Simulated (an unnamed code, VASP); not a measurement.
# Cross-check of CoO between VASP and the unnamed code, part 2 of 3

Aim: how closely do two programs agree when they are given the same cell, functional and k mesh? The cell is taken from a series of runs on this material, whose earlier steps may have relaxed, scaled, displaced or heated it; both programs get it as it stands.

VASP 6.6.1 and the unnamed code.

So far: Starting point; the unnamed code: single point, PBEsol, DFT+U, pair 1.

### Step 3. VASP: single point, PBEsol, DFT+U, pair 1

Level of this step: PBEsol, DFT+U (Co d 3.85 eV), spin-polarised from a ferromagnetic start; plane waves and PAW (Co, O) (VASP).

The same cell, functional, mesh and smearing now go to VASP, with its own data sets.

Lines of VASP's logs that name or quote its potential files are left out.

Input file INCAR:

```
SYSTEM = CoO
PREC = Accurate
ENCUT = 520
EDIFF = 1E-06
NELM = 200
ISMEAR = -1
SIGMA = 0.05
LREAL = .FALSE.
ALGO = Normal
GGA = PS
NBANDS = 36
ISPIN = 2
MAGMOM = 2.6 2.6 2.6 0.23 0.23 0.23
LDAU = .TRUE.
LDAUTYPE = 2
LDAUL = 2 -1
LDAUU = 3.85 0
LDAUJ = 0 0
LDAUPRINT = 1
LASPH = .TRUE.
LMAXMIX = 4
LORBIT = 11
LWAVE = .FALSE.
LCHARG = .FALSE.
ISIF = 2
GGA_COMPAT = .FALSE.
KPAR = 2
```

Input file POSCAR:

```
CoO
1.0
    0.0000000000      2.1315000000      2.1315000000
    0.0000000000      2.1315000000     -2.1315000000
   -6.3945000000     -2.1315000000      0.0000000000
Co O
3 3
Direct
    0.0000000000      0.0000000000      0.0000000000
    0.3333333333      0.3333333333      0.6666666667
    0.6666666667      0.6666666667      0.3333333333
    0.8333333333      0.8333333333      0.6666666667
    0.1666666667      0.1666666667      0.3333333333
    0.5000000000      0.5000000000      0.0000000000
```

Input file KPOINTS:

```
Automatic mesh
0
Gamma
8 8 8
0 0 0
```

PAW data sets: Co and O (PBE family, release 64).

Run with:

```sh
> mpirun -np 2 vasp_std
```

Numbers of over 12 decimals in the logs are rounded to 6 here.

The log of the run:

```text
[banner, memory and clock lines left out]
running    2 mpi-ranks, on    1 nodes
 distrk:  each k-point on    1 cores,    2 groups
 distr:  one band on    1 cores,    1 groups

 POSCAR found type information on POSCAR CoO
 POSCAR found :  2 types and       6 ions
|                                                                             |
|               ----> ADVICE to this user running VASP <----                  |
|                                                                             |
|     You enforced a specific xc type in the INCAR file but a different       |
|     [... a line on the potential file left out ...]
|     I HOPE YOU KNOW WHAT YOU ARE DOING!                                     |
|                                                                             |

 LDA part: xc-table for (Slater+PW92), standard interpolation
 POSCAR, INCAR and KPOINTS ok, starting setup
 FFT: planning ... GRIDC
 FFT: planning ... GRID_SOFT
 FFT: planning ... GRID
 WAVECAR not read
 entering main loop
       N       E                     dE             d eps       ncg     rms          rms(c)
DAV:   1     0.428724787582E+03    0.42872E+03   -0.20247E+04  8568   0.154E+03
DAV:   2     0.162092976875E+02   -0.41252E+03   -0.37225E+03  8684   0.368E+02
DAV:   3    -0.391609258164E+02   -0.55370E+02   -0.52423E+02  9244   0.149E+02
DAV:   4    -0.409374735896E+02   -0.17765E+01   -0.17597E+01  9844   0.280E+01
DAV:   5    -0.409789780752E+02   -0.41504E-01   -0.41489E-01 11436   0.385E+00    0.271E+01
DAV:   6    -0.365421772467E+02    0.44368E+01   -0.50667E+01 11176   0.958E+01    0.310E+01
DAV:   7    -0.355195761851E+02    0.10226E+01   -0.96816E+00 11020   0.533E+01    0.143E+01
DAV:   8    -0.357462196982E+02   -0.22664E+00   -0.15818E+00 10380   0.109E+01    0.852E+00
DAV:   9    -0.369884410421E+02   -0.12422E+01   -0.45451E+00 12416   0.140E+01    0.516E+00
DAV:  10    -0.371852465147E+02   -0.19681E+00   -0.23386E-01  9720   0.427E+00    0.425E+00
DAV:  11    -0.375502255571E+02   -0.36498E+00   -0.14448E-01 10560   0.604E+00    0.229E+00
DAV:  12    -0.377092256810E+02   -0.15900E+00   -0.10100E-01  9896   0.377E+00    0.102E+00
DAV:  13    -0.377211749257E+02   -0.11949E-01   -0.36030E-02 10120   0.258E+00    0.256E-01
DAV:  14    -0.377231107653E+02   -0.19358E-02   -0.60927E-03  9504   0.626E-01    0.136E-01
DAV:  15    -0.377232722088E+02   -0.16144E-03   -0.40888E-04 11764   0.267E-01    0.728E-02
DAV:  16    -0.377233352911E+02   -0.63082E-04   -0.62363E-05 10184   0.853E-02    0.390E-02
DAV:  17    -0.377233514130E+02   -0.16122E-04   -0.18924E-05 10964   0.520E-02    0.906E-03
DAV:  18    -0.377233519422E+02   -0.52920E-06   -0.40808E-06  9548   0.280E-02
   1 F= -.37723352E+02 E0= -.37722304E+02  d E =-.209602E-02  mag=     8.9771
```

OUTCAR, selected parts (step 3):

```text
ion  position               nearest neighbor table
   1  0.000  0.000  0.000-   4 2.13   5 2.13   6 2.13   6 2.13   6 2.13   6 2.13   2 3.01   3 3.01
                             3 3.01   2 3.01   3 3.01   2 3.01   2 3.01   3 3.01
   2  0.333  0.333  0.667-   6 2.13   4 2.13   4 2.13   4 2.13   4 2.13   5 2.13   1 3.01   1 3.01
                             1 3.01   3 3.01   1 3.01   3 3.01   3 3.01   3 3.01
   3  0.667  0.667  0.333-   6 2.13   5 2.13   5 2.13   5 2.13   5 2.13   4 2.13   1 3.01   1 3.01
                             1 3.01   1 3.01   2 3.01   2 3.01   2 3.01   2 3.01
   4  0.833  0.833  0.667-   1 2.13   2 2.13   2 2.13   2 2.13   2 2.13   3 2.13
   5  0.167  0.167  0.333-   1 2.13   3 2.13   3 2.13   3 2.13   3 2.13   2 2.13
   6  0.500  0.500  0.000-   2 2.13   3 2.13   1 2.13   1 2.13   1 2.13   1 2.13

  LATTYP: Found a body centered tetragonal cell.
 ALAT       =     3.0143962082
 C/A-ratio  =     4.2426406871

 Subroutine GETGRP returns: Found 16 space group operations
 (whereof 16 operations were pure point group operations)

The static configuration has the point symmetry D_4h.

 Found     59 irreducible k-points:

   k-points           NKPTS =     59   k-points in BZ     NKDIM =     59   number of bands    NBANDS=     36

   dimension x,y,z NGX =    24 NGY =   24 NGZ =   50
   dimension x,y,z NGXF=    48 NGYF=   48 NGZF=  100

   ENCUT  =  520.0 eV  38.22 Ry    6.18 a.u.   5.60  5.60 12.53*2*pi/ulx,y,z

   NELECT =      45.0000    total number of electrons

 k-points in reciprocal lattice and weights: Automatic mesh
   0.00000000  0.00000000  0.00000000       0.002
   0.12500000  0.00000000  0.00000000       0.016
   0.25000000  0.00000000  0.00000000       0.016
   0.37500000  0.00000000  0.00000000       0.016
   0.50000000  0.00000000  0.00000000       0.008
   0.12500000  0.12500000  0.00000000       0.016
   0.25000000  0.12500000  0.00000000       0.031
   0.37500000  0.12500000  0.00000000       0.031
   0.50000000  0.12500000  0.00000000       0.031
[...]
0.12500000  0.12500000  0.37500000       0.008
   0.00000000  0.00000000  0.50000000       0.002

atom =   1  type =  1  l = 2

 onsite density matrix

spin component  1

  0.9677 -0.0000  0.0000  0.0000 -0.0000
 -0.0000  0.9717 -0.0000  0.0000 -0.0000
  0.0000 -0.0000  1.0146 -0.0000  0.0014
  0.0000  0.0000 -0.0000  0.9677 -0.0000
 -0.0000 -0.0000  0.0014 -0.0000  1.0129

spin component  2

  0.9609  0.0000 -0.0000  0.0000  0.0000
  0.0000  0.0424  0.0000 -0.0000  0.0000
 -0.0000  0.0000  0.1433  0.0000  0.0161
  0.0000 -0.0000  0.0000  0.9609  0.0000
[...]
o =  0.1154  v =  0.0000  0.0000  0.0000  0.0000  0.0000  0.0000  0.0000 -0.5000  0.0000  0.8660      0.0000  0.0000  0.0000  0.0000  0.0000  0.0000  0.0000  0.0000  0.0000  0.0000
  o =  0.1526  v =  0.0000  0.0000  0.0000  0.0000  0.0000  0.0000  0.0000  0.8660 -0.0000  0.5000      0.0000  0.0000  0.0000  0.0000  0.0000  0.0000  0.0000  0.0000  0.0000  0.0000
  o =  0.9609  v =  0.0000  0.0000  0.0000  0.0000  0.0000  0.0000  0.0000 -0.0000 -1.0000  0.0000      0.0000  0.0000  0.0000  0.0000  0.0000  0.0000  0.0000  0.0000  0.0000  0.0000
  o =  0.9609  v =  0.0000  0.0000  0.0000  0.0000  0.0000  1.0000  0.0000  0.0000  0.0000  0.0000      0.0000  0.0000  0.0000  0.0000  0.0000  0.0000  0.0000  0.0000  0.0000  0.0000
  o =  0.9677  v =  1.0000  0.0000  0.0000  0.0000  0.0000  0.0000  0.0000  0.0000  0.0000  0.0000      0.0000  0.0000  0.0000  0.0000  0.0000  0.0000  0.0000  0.0000  0.0000  0.0000
  o =  0.9677  v =  0.0000  0.0000 -0.0000 -1.0000 -0.0000  0.0000  0.0000  0.0000  0.0000  0.0000      0.0000  0.0000  0.0000  0.0000  0.0000  0.0000  0.0000  0.0000  0.0000  0.0000
  o =  0.9717  v =  0.0000  1.0000  0.0000  0.0000  0.0000  0.0000  0.0000  0.0000  0.0000  0.0000      0.0000  0.0000  0.0000  0.0000  0.0000  0.0000  0.0000  0.0000  0.0000  0.0000
  o =  1.0121  v =  0.0000  0.0000  0.5000 -0.0000 -0.8660  0.0000  0.0000  0.0000  0.0000  0.0000      0.0000  0.0000  0.0000  0.0000  0.0000  0.0000  0.0000  0.0000  0.0000  0.0000
  o =  1.0154  v =  0.0000  0.0000 -0.8660  0.0000 -0.5000  0.0000  0.0000  0.0000  0.0000  0.0000      0.0000  0.0000  0.0000  0.0000  0.0000  0.0000  0.0000  0.0000  0.0000  0.0000

 average (electrostatic) potential at core
       1 -81.0676       2 -81.0676       3 -81.0676       4 -67.7100       5 -67.7100
       6 -67.7100

 E-fermi :   7.2738

 spin component 1
 k-point     1 :       0.0000    0.0000    0.0000
  band No.  band energies     occupation
    ...
     23       4.9412      1.00000
     24       4.9412      1.00000
     25       4.9412      1.00000
     26       4.9412      1.00000
     27       5.0779      1.00000
     28       8.6926      0.00000
     29      13.3925      0.00000
     30      13.3925      0.00000
     31      18.3634      0.00000
     32      18.3634      0.00000
    ...

 k-point     2 :       0.1250    0.0000    0.0000
  band No.  band energies     occupation
    ...
     23       5.1956      1.00000
     24       5.2166      1.00000
     25       5.2342      1.00000
     26       5.2499      1.00000
     27       5.5230      1.00000
     28       9.4835      0.00000
     29      13.4846      0.00000
     30      13.7809      0.00000
     31      17.7028      0.00000
     32      18.0315      0.00000
    ...

 k-point     3 :       0.2500    0.0000    0.0000
  band No.  band energies     occupation
    ...
     23       5.5513      1.00000
     24       5.6265      1.00000
     25       5.9028      1.00000
     26       6.0152      1.00000
     27       6.3446      1.00000
     28      10.9950      0.00000
     29      13.4982      0.00000
     30      14.4818      0.00000
     31      16.7357      0.00000
     32      17.2731      0.00000
    ...

 k-point     4 :       0.3750    0.0000    0.0000
  band No.  band energies     occupation
    ...
     23       5.7915      1.00000
     24       6.3555      1.00000
     25       6.6121      1.00000
     26       6.6179      1.00000
     27       7.0080      0.99511
     28      12.4845      0.00000
     29      12.9941      0.00000
     30      14.5438      0.00000
     31      16.5319      0.00000
     32      17.0420      0.00000
    ...

 k-point     5 :       0.5000    0.0000    0.0000
  band No.  band energies     occupation
    ...
     22       5.8602      1.00000
     23       5.8602      1.00000
     24       6.7563      0.99997
     25       6.7563      0.99997
     26       6.9056      0.99937
     27       7.2882      0.42849
     28      12.6451      0.00000
     29      13.7053      0.00000
     30      13.7053      0.00000
     31      17.0582      0.00000
    ...

 k-point     6 :       0.1250    0.1250    0.0000
  band No.  band energies     occupation
    ...
     23       4.8650      1.00000
     24       5.0251      1.00000
     25       5.5041      1.00000
     26       5.5334      1.00000
     27       6.1949      1.00000
     28      10.2252      0.00000
     29      13.5047      0.00000
     30      14.2242      0.00000
     31      17.6863      0.00000
     32      17.7318      0.00000
    ...

  Total        1.2586657     -3.1818593     -3.1818593      0.0000000      0.0000000      0.0000000
  in kB       34.7067330    -87.7373051    -87.7373051      0.0000000      0.0000000      0.0000000
  external PRESSURE =     -46.9226258 kB  Pullay stress =       0.0000000 kB

  energy-cutoff  :      520.00
  volume of cell :       58.10
      direct lattice vectors                 reciprocal lattice vectors
     0.000000000  2.131500000  2.131500000    -0.078192196  0.234576589  0.234576589
     0.000000000  2.131500000 -2.131500000    -0.078192196  0.234576589 -0.234576589
    -6.394500000 -2.131500000  0.000000000    -0.156384393  0.000000000  0.000000000

 POSITION                                       TOTAL-FORCE (eV/Angst)
 -----------------------------------------------------------------------------------
      0.00000      0.00000      0.00000         0.000000     -0.000000     -0.000000
     -4.26300     -0.00000      0.00000         0.000000      0.000000     -0.000000
     -2.13150      2.13150      0.00000        -0.000000     -0.000000      0.000000
     -4.26300      2.13150      0.00000         0.000000      0.000000     -0.000000
     -2.13150      0.00000      0.00000         0.000000      0.000000     -0.000000
      0.00000      2.13150      0.00000         0.000000      0.000000      0.000000
 -----------------------------------------------------------------------------------
    total drift:                                0.000000      0.000000      0.000000

  FREE ENERGIE OF THE ION-ELECTRON SYSTEM (eV)
  ---------------------------------------------------
  free  energy   TOTEN  =       -37.7233519422 eV

  energy  without entropy=      -37.7212559261  energy(sigma->0) =      -37.72230393

 total charge
# of ion       s       p       d       tot
------------------------------------------
    1        0.306   0.371   7.142   7.819
    2        0.306   0.371   7.142   7.819
    3        0.306   0.371   7.142   7.819
    4        1.545   3.439   0.000   4.984
    5        1.545   3.439   0.000   4.984
    6        1.545   3.439   0.000   4.984
--------------------------------------------------
tot          5.552  11.430  21.426  38.408

 magnetization (x)
# of ion       s       p       d       tot
------------------------------------------
    1        0.021   0.019   2.700   2.739
    2        0.021   0.019   2.700   2.739
    3        0.021   0.019   2.700   2.739
    4        0.022   0.184   0.000   0.207
    5        0.022   0.184   0.000   0.207
    6        0.022   0.184   0.000   0.207
--------------------------------------------------
tot          0.129   0.609   8.100   8.837

[... 6 further parts left out ...]
```

The run ends at a pressure of -4.69 GPa.

### Step 4. Differences

Known differences besides the potentials themselves: VASP starts from the moments at which the unnamed code ended; U acts on the PAW sphere in VASP and on atomic orbitals in the unnamed code, so only states and trends compare; the data sets hold 69 valence electrons in the unnamed code (on its default PAW (the set named soft_2) files) and 45 in VASP; the cutoff is 420 eV in the unnamed code and 520 eV in VASP; the unnamed code makes its cores anew for this functional, VASP keeps those of its PBE data sets; site moments are counted in spheres of each program's own size. Total energies have different zeros and are not compared.

Compared:

```
          quantity  unnamed  VASP  difference
 total moment (μB)    9.00  8.98       +0.02
moment on Co1 (μB)    2.60  2.74       -0.14
moment on Co2 (μB)    2.60  2.74       -0.14
moment on Co3 (μB)    2.60  2.74       -0.14
 moment on O4 (μB)    0.23  0.21       +0.02
 moment on O5 (μB)    0.23  0.21       +0.02
 moment on O6 (μB)    0.23  0.21       +0.02
```

### Step 5. The unnamed code: single point, PBEsol, DFT+U, pair 2

With cell and atoms fixed, the geometry can't cause a difference; cores, projectors, grids and the points listed under the comparison can.

The cell is taken from a series of runs on this material, whose earlier steps may have relaxed, scaled, displaced or heated it; both programs get it as it stands.

Input file input.yaml:

```yaml
crystal:
  lattice:
    - [0.0, 2.1315, 2.1315]
    - [0.0, 2.1315, -2.1315]
    - [-6.3945, -2.1315, 0.0]
  atoms:
    - { symbol: Co, position: [0.0, 0.0, 0.0], spin: 3.0 }
    - { symbol: Co, position: [0.333333333, 0.333333333, 0.666666667], spin: 3.0 }
    - { symbol: Co, position: [0.666666667, 0.666666667, 0.333333333], spin: -3.0 }
    - { symbol: O, position: [0.833333333, 0.833333333, 0.666666667] }
    - { symbol: O, position: [0.166666667, 0.166666667, 0.333333333] }
    - { symbol: O, position: [0.5, 0.5, 0.0] }
magnetization:
  spin_polarized: true
kpoints:
  mp_grid: { grid: [8, 8, 8] }
hamiltonian:
  xc: pbesol
  hubbard:
    sites:
      - { species: Co, l: d, u_eff: 3.85 }
      - { site: 0, l: d, u_eff: 3.85, starting_ns: [{ spin: up, occupation_matrix: co1_major }, { spin: down, occupation_matrix: co1_minor }] }
      - { site: 1, l: d, u_eff: 3.85, starting_ns: [{ spin: up, occupation_matrix: co1_major }, { spin: down, occupation_matrix: co1_minor }] }
      - { site: 2, l: d, u_eff: 3.85, starting_ns: [{ spin: up, occupation_matrix: co1_minor }, { spin: down, occupation_matrix: co1_major }] }
    projectors: ortho-atomic
    occupation_matrices:
      co1_major:
        matrix:
          - [0.997, 0.0, 0.0, 0.0, 0.0]
          - [0.0, 0.998, 0.0, 0.0, 0.0]
          - [0.0, 0.0, 0.998, 0.0, 0.0]
          - [0.0, 0.0, 0.0, 0.997, 0.0]
          - [0.0, 0.0, 0.0, 0.0, 0.998]
      co1_minor:
        matrix:
          - [0.172, -0.066, -0.066, 0.0, -0.131]
          - [-0.066, 0.656, -0.301, -0.114, 0.301]
          - [-0.066, -0.301, 0.656, 0.114, 0.301]
          - [0.0, -0.114, 0.114, 0.172, 0.0]
          - [-0.131, 0.301, 0.301, 0.0, 0.656]
scf:
  occupations: { method: fermi_dirac, width: 0.05 }
output:
  eigenvalues: true
```

Run with:

```sh
> dft run input.yaml --threads 4 --pin off --max-ram 8192MiB --backend cpu --events-out ev --progress --plain --runs-dir out
```

The log of the run:

```text
[...]
Crystal: 6 atoms, lattice volume = 58.104 Å³
Basis set: ecut = 420 eV, 1097 PW (Γ)
Bands: 47, of which v1, the nominal top of the filled ones, is band 35 counted from 1 (34 counted from 0)
Symmetry: 2 space group operations
k-points: 260 of 512
[...]
Starting moments: Σ|m| = 9 μB on 3 of 6 sites
[...]
k-point 1 ↑: bands = [... 31 lower, 10.8334, 11.0109, 11.0807, 11.1385, 11.6962, 14.9583, 15.0713, 15.3490, ... 8 higher]
  k-point 2 ↑: bands = [... 31 lower, 10.8764, 10.9704, 11.1131, 11.2021, 11.7144, 15.0614, 15.3487, 15.3981, ... 8 higher]
  k-point 259 ↓: bands = [... 31 lower, 11.6431, 11.7600, 15.3047, 15.4079, 15.7625, 15.8071, 15.8873, 16.2348, ... 8 higher]
Occupation matrices written to <dir>
[key lines of the parts left out:]
SCF converged after 19 iterations
Magnetization: 3.0000 μB (36.0000 up, 33.0000 down)
Free energy (F): -16953.948718 eV
Fermi energy:    14.094110 eV
```

Run time: 32 s. Hardware: 4 threads of Arm Neoverse V2, shared host; peak memory 1.3 GiB.

### Step 6. VASP: single point, PBEsol, DFT+U, pair 2

The same cell, functional, mesh and smearing now go to VASP, with its own data sets.

INCAR: that of step 3 with these lines changed.

```diff
@@ -10,5 +10,5 @@
 GGA = PS
-NBANDS = 36
+NBANDS = 33
 ISPIN = 2
-MAGMOM = 2.6 2.6 2.6 0.23 0.23 0.23
+MAGMOM = 2.59 2.59 -2.57 0.15 -0.07 0.15
 LDAU = .TRUE.
```

POSCAR is that of step 3.

KPOINTS is that of step 3.

Run with:

```sh
> mpirun -np 2 vasp_std
```

The log of the run:

```text
[banner, memory and clock lines left out]
running    2 mpi-ranks, on    1 nodes
[...]
[... a notice as in an earlier step ...]

 LDA part: xc-table for (Slater+PW92), standard interpolation
 POSCAR, INCAR and KPOINTS ok, starting setup
[...]
entering main loop
       N       E                     dE             d eps       ncg     rms          rms(c)
DAV:   1     0.428776555978E+03    0.42878E+03   -0.20408E+04  7812   0.167E+03
DAV:   2     0.177275310578E+02   -0.41105E+03   -0.37626E+03  7943   0.389E+02
DAV:   3    -0.386851951898E+02   -0.56413E+02   -0.53573E+02  9134   0.163E+02
DAV:   4    -0.406220762080E+02   -0.19369E+01   -0.19215E+01  9207   0.321E+01
[...]
DAV:  20    -0.377640432410E+02    0.76411E-05   -0.11439E-05 11070   0.127E-01    0.554E-03
DAV:  21    -0.377640434690E+02   -0.22801E-06   -0.11149E-05 12159   0.390E-02    0.270E-03
DAV:  22    -0.377640436577E+02   -0.18875E-06   -0.14918E-06  5636   0.108E-02
   1 F= -.37764044E+02 E0= -.37763811E+02  d E =-.465391E-03  mag=     2.9983
```

OUTCAR, selected parts (step 6):

```text
  Total        1.1205836     -3.2874425     -3.2874425      0.0000000      0.0000000     -0.0000000
  in kB       30.8992252    -90.6486791    -90.6486791      0.0000000      0.0000000     -0.0000000
  external PRESSURE =     -50.1327110 kB  Pullay stress =       0.0000000 kB

 POSITION                                       TOTAL-FORCE (eV/Angst)
 -----------------------------------------------------------------------------------
      0.00000      0.00000      0.00000         0.002178      0.000000      0.000000
     -4.26300     -0.00000      0.00000        -0.002178     -0.000000      0.000000
     -2.13150      2.13150      0.00000         0.000000     -0.000000      0.000000
     -4.26300      2.13150      0.00000        -0.061911      0.000000      0.000000
     -2.13150      0.00000      0.00000         0.000000     -0.000000      0.000000
      0.00000      2.13150      0.00000         0.061911     -0.000000      0.000000
 -----------------------------------------------------------------------------------
    total drift:                               -0.000001      0.000000      0.000000

  FREE ENERGIE OF THE ION-ELECTRON SYSTEM (eV)
  ---------------------------------------------------
  free  energy   TOTEN  =       -37.7640436577 eV

  energy  without entropy=      -37.7635782666  energy(sigma->0) =      -37.76381096

 magnetization (x)
# of ion       s       p       d       tot
------------------------------------------
    1        0.019   0.017   2.700   2.737
    2        0.019   0.017   2.700   2.737
    3       -0.019  -0.015  -2.697  -2.731
    4        0.015   0.140   0.000   0.155
    5       -0.008  -0.094   0.000  -0.102
    6        0.015   0.140   0.000   0.155
--------------------------------------------------
tot          0.043   0.205   2.703   2.951

[... 1 part as in an earlier step ...]

[... 2 further parts left out ...]
[key lines of the parts left out:]
E-fermi :   7.2781
```

The run ends at a pressure of -5.01 GPa, with forces up to 0.062 eV/Å.

(Part 2 of 3 ends here.)

[Lines on the potential files, build, host, timing and source positions are cut from VASP's logs without a mark.]

[Logs are printed without paths, hosts, clocks, repeated set-up lines and the standing remarks that a program may print on its own settings, such as how far it seeks lower states.]

[Hosts, paths, dates, database ids (printed as entryN), source tags and the programs' standing remarks are cut or masked in the printed files.]

[VASP runs that did not converge can be left out without a line of their own.]
